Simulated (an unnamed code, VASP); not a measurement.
**FeSb: VASP beside the unnamed code**

Aim: how closely do two programs agree when they are given the same cell, functional and k mesh?

Calculated with the unnamed code; plane waves, with VASP 6.6.1 beside it; single point at PBEsol.

The database entry behind the starting cell differs from later determinations by our own check (0.1 to 0.3 % short, probably kX units), so it need not match the best structure at ambient conditions.

### 1. Starting point

Symmetry: P6_3/mmc, No. 194, hexagonal system. Conventional cell: a = 4.060 Å, b = 4.060 Å, c = 5.130 Å, α = 90.00°, β = 90.00°, γ = 120.00°. Nearest to Fe lie 2 Fe at 2.56 Å and 6 Sb at 2.67 Å. Nearest to Sb lie 6 Fe at 2.67 Å. Farther neighbours are not listed.

Structure file:

```xyz
4
Lattice="4.0600 0.0000 0.0000 -2.0300 3.5161 0.0000 0.0000 0.0000 5.1300" Properties=species:S:1:pos:R:3 pbc="T T T"
Fe    0.0000    0.0000    2.5650
Fe    0.0000    0.0000    0.0000
Sb    2.0300    1.1720    3.8475
Sb    0.0000    2.3440    1.2825
```

### 2. VASP: single point, PBEsol

A single point gives forces, pressure and levels at one fixed geometry, so differences don't come from the geometry; what else differs is listed under the comparison.

Lines of VASP's logs that name or quote its potential files are left out.

Input file INCAR:

```
SYSTEM = FeSb
PREC = Accurate
ENCUT = 350
EDIFF = 1E-06
NELM = 150
ISMEAR = 0
SIGMA = 0.05
LREAL = .FALSE.
ALGO = Normal
GGA = PS
NBANDS = 21
ISPIN = 2
MAGMOM = 3 3 0 0
LMAXMIX = 4
LORBIT = 11
LWAVE = .TRUE.
LCHARG = .TRUE.
KPAR = 2
AMIX = 0.2
BMIX = 1E-04
AMIX_MAG = 0.8
BMIX_MAG = 1E-04
```

Input file POSCAR:

```
FeSb
1.0
    4.0600000000      0.0000000000      0.0000000000
   -2.0300000000      3.5160631394      0.0000000000
    0.0000000000      0.0000000000      5.1300000000
Fe Fe Sb
1 1 2
Direct
    0.0000000000      0.0000000000      0.5000000000
    0.0000000000      0.0000000000      0.0000000000
    0.6666666667      0.3333333333      0.7500000000
    0.3333333333      0.6666666667      0.2500000000
```

Input file KPOINTS:

```
Automatic mesh
0
Gamma
4 4 3
0 0 0
```

Potentials, in the order of the species: Fe, Fe and Sb (PBE family, release 64).

Started as:

```sh
mpirun -np 2 vasp_std
```

Numbers of over 12 decimals in the logs are rounded to 6 here.

The log of the run:

```text
[banner, memory and clock lines left out]
running    2 mpi-ranks, on    1 nodes
 distrk:  each k-point on    1 cores,    2 groups
 distr:  one band on    1 cores,    1 groups

 POSCAR found type information on POSCAR FeFeSb
 POSCAR found :  3 types and       4 ions
|                                                                             |
|               ----> ADVICE to this user running VASP <----                  |
|                                                                             |
|     You enforced a specific xc type in the INCAR file but a different       |
|     [... a line on the potential file left out ...]
|     I HOPE YOU KNOW WHAT YOU ARE DOING!                                     |
|                                                                             |

 LDA part: xc-table for (Slater+PW92), standard interpolation
 POSCAR, INCAR and KPOINTS ok, starting setup
 FFT: planning ... GRIDC
 FFT: planning ... GRID_SOFT
 FFT: planning ... GRID
 WAVECAR not read
 entering main loop
       N       E                     dE             d eps       ncg     rms          rms(c)
DAV:   1     0.131641754366E+03    0.13164E+03   -0.82774E+03   756   0.883E+02
DAV:   2    -0.214004188526E+02   -0.15304E+03   -0.14560E+03   766   0.240E+02
DAV:   3    -0.287682344013E+02   -0.73678E+01   -0.70367E+01   940   0.621E+01
DAV:   4    -0.289768475582E+02   -0.20861E+00   -0.20786E+00   900   0.108E+01
DAV:   5    -0.289835054715E+02   -0.66579E-02   -0.66548E-02   945   0.200E+00    0.158E+01
DAV:   6    -0.276488021878E+02    0.13347E+01   -0.12083E+01  1034   0.541E+01    0.965E+00
DAV:   7    -0.270549111751E+02    0.59389E+00   -0.21771E+00   967   0.237E+01    0.546E+00
DAV:   8    -0.269603034568E+02    0.94608E-01   -0.30953E-01   911   0.392E+00    0.300E+00
DAV:   9    -0.270644470842E+02   -0.10414E+00   -0.12715E+00  1123   0.112E+01    0.677E+00
DAV:  10    -0.269166493779E+02    0.14780E+00   -0.87326E-01  1191   0.960E+00    0.954E-01
DAV:  11    -0.269240574212E+02   -0.74080E-02   -0.12157E-02   876   0.953E-01    0.650E-01
DAV:  12    -0.269251672315E+02   -0.11098E-02   -0.34740E-03  1066   0.414E-01    0.342E-01
DAV:  13    -0.269248060928E+02    0.36114E-03   -0.19841E-03  1181   0.463E-01    0.171E-01
DAV:  14    -0.269246988308E+02    0.10726E-03   -0.36931E-04   999   0.220E-01    0.496E-02
DAV:  15    -0.269246873605E+02    0.11470E-04   -0.86386E-05   923   0.896E-02    0.241E-02
DAV:  16    -0.269246912715E+02   -0.39111E-05   -0.12305E-05   939   0.332E-02    0.105E-02
DAV:  17    -0.269246915908E+02   -0.31925E-06   -0.12304E-06   583   0.119E-02
   1 F= -.26924692E+02 E0= -.26920094E+02  d E =-.919596E-02  mag=     2.9989
 writing wavefunctions
```

From OUTCAR (step 2):

```text
ion  position               nearest neighbor table
   1  0.000  0.000  0.500-   2 2.56   2 2.56   4 2.67   3 2.67   3 2.67   4 2.67   3 2.67   4 2.67

  LATTYP: Found a hexagonal cell.
 ALAT       =     4.0600000000
 C/A-ratio  =     1.2635467980

 Subroutine GETGRP returns: Found 12 space group operations
 (whereof 12 operations were pure point group operations)

The static configuration has the point symmetry D_3d.

 Found      9 irreducible k-points:

   k-points           NKPTS =      9   k-points in BZ     NKDIM =      9   number of bands    NBANDS=     21

   dimension x,y,z NGX =    28 NGY =   28 NGZ =   32
   dimension x,y,z NGXF=    56 NGYF=   56 NGZF=   64

   ENCUT  =  350.0 eV  25.72 Ry    5.07 a.u.   6.19  6.19  7.83*2*pi/ulx,y,z

   NELECT =      26.0000    total number of electrons

 k-points in reciprocal lattice and weights: Automatic mesh
   0.00000000  0.00000000  0.00000000       0.021
   0.25000000  0.00000000  0.00000000       0.125
   0.50000000  0.00000000  0.00000000       0.062
   0.25000000  0.25000000  0.00000000       0.125
   0.00000000  0.00000000  0.33333333       0.042
   0.25000000  0.00000000  0.33333333       0.125
   0.00000000  0.25000000  0.33333333       0.125
   0.50000000  0.00000000  0.33333333       0.125
   0.25000000  0.25000000  0.33333333       0.250

 average (electrostatic) potential at core
       1 -40.9424       2 -40.9424       3 -84.5447       4 -84.5447

 E-fermi :   7.8650

 spin component 1
 k-point     1 :       0.0000    0.0000    0.0000
  band No.  band energies     occupation
    ...
      8       5.4159      1.00000
      9       6.2157      1.00000
     10       6.2157      1.00000
     11       6.8653      1.00000
     12       6.8653      1.00000
     13       8.5136      0.00000
     14       8.5136      0.00000
     15       8.5832      0.00000
     16      10.6680      0.00000
     17      10.6680      0.00000
    ...

 k-point     2 :       0.2500    0.0000    0.0000
  band No.  band energies     occupation
    ...
     10       6.3498      1.00000
     11       6.4717      1.00000
     12       6.8370      1.00000
     13       6.8731      1.00000
     14       7.2000      1.00000
     15       8.1578      0.00000
     16       9.0248      0.00000
     17      10.7122      0.00000
     18      11.6431      0.00000
     19      12.2650      0.00000
    ...

 k-point     3 :       0.5000    0.0000    0.0000
  band No.  band energies     occupation
    ...
     12       6.4886      1.00000
     13       6.7343      1.00000
     14       6.8382      1.00000
     15       6.8886      1.00000
     16       7.7752      0.99446
     17       9.7267      0.00000
     18      11.7481      0.00000
     19      12.0560      0.00000
     20      13.3636      0.00000
     21      13.4911      0.00000

 k-point     4 :       0.2500    0.2500    0.0000
  band No.  band energies     occupation
    ...
     11       6.5456      1.00000
     12       6.6008      1.00000
     13       6.8297      1.00000
     14       6.8730      1.00000
     15       7.5058      1.00000
     16       8.9765      0.00000
     17       9.1741      0.00000
     18       9.3443      0.00000
     19      12.0094      0.00000
     20      13.9093      0.00000
    ...

 k-point     5 :       0.0000    0.0000    0.3333
  band No.  band energies     occupation
    ...
      8       5.4758      1.00000
      9       5.6993      1.00000
     10       5.6993      1.00000
     11       6.3384      1.00000
     12       6.3384      1.00000
     13       7.9681      0.00178
     14       9.5573      0.00000
     15       9.5806      0.00000
     16       9.5806      0.00000
     17      10.5300      0.00000
    ...

 k-point     6 :       0.2500    0.0000    0.3333
  band No.  band energies     occupation
    ...
      9       5.6767      1.00000
     10       6.0486      1.00000
     11       6.2453      1.00000
     12       6.3801      1.00000
     13       7.2496      1.00000
     14       8.0146      0.00001
     15       8.3156      0.00000
     16       8.4792      0.00000
     17      10.0778      0.00000
     18      10.4703      0.00000
    ...

  Total       -3.6532857     -3.6532857     -4.9034286      0.0000000      0.0000000      0.0000000
  in kB      -79.9271173    -79.9271173   -107.2779269      0.0000000      0.0000000      0.0000000
  external PRESSURE =     -89.0440538 kB  Pullay stress =       0.0000000 kB

  energy-cutoff  :      350.00
  volume of cell :       73.23
      direct lattice vectors                 reciprocal lattice vectors
     4.060000000  0.000000000  0.000000000     0.246305419  0.142204500  0.000000000
    -2.030000000  3.516063139  0.000000000     0.000000000  0.284409000  0.000000000
     0.000000000  0.000000000  5.130000000     0.000000000  0.000000000  0.194931774

 POSITION                                       TOTAL-FORCE (eV/Angst)
 -----------------------------------------------------------------------------------
      0.00000      0.00000      2.56500        -0.000000      0.000000      0.000000
      0.00000      0.00000      0.00000        -0.000000      0.000000      0.000000
      2.03000      1.17202      3.84750         0.000000      0.000000     -0.000133
     -0.00000      2.34404      1.28250        -0.000000      0.000000      0.000133
 -----------------------------------------------------------------------------------
    total drift:                               -0.000000      0.000000     -0.000000

  FREE ENERGIE OF THE ION-ELECTRON SYSTEM (eV)
  ---------------------------------------------------
  free  energy   TOTEN  =       -26.9246915908 eV

  energy  without entropy=      -26.9154956284  energy(sigma->0) =      -26.92009361

 total charge
# of ion       s       p       d       tot
------------------------------------------
    1        0.403   0.431   6.369   7.203
    2        0.403   0.431   6.369   7.203
    3        1.124   1.234   0.071   2.428
    4        1.124   1.234   0.071   2.428
--------------------------------------------------
tot          3.053   3.330  12.878  19.262

 magnetization (x)
# of ion       s       p       d       tot
------------------------------------------
    1        0.010   0.004   1.609   1.623
    2        0.010   0.004   1.609   1.623
    3        0.002  -0.078  -0.003  -0.079
    4        0.002  -0.078  -0.003  -0.079
--------------------------------------------------
tot          0.023  -0.148   3.213   3.088

[... 6 further parts left out ...]
```

The magnetic state follows from one typed start and may not be the lowest. The k-mesh is coarse for a metal. LASPH is off, so gradient terms of the non-spherical density inside the spheres are left out; for open d or f shells this can shift gaps and moments.

[end of part 1 of 2]

[Lines on the potential files, build, host, timing and source positions are cut from VASP's logs without a mark.]

[Logs are printed without paths, hosts, clocks, repeated set-up lines and the standing remarks that a program may print on its own settings, such as how far it seeks lower states.]

[Hosts, paths, dates, database ids (printed as entryN), source tags and the programs' standing remarks are cut or masked in the printed files.]
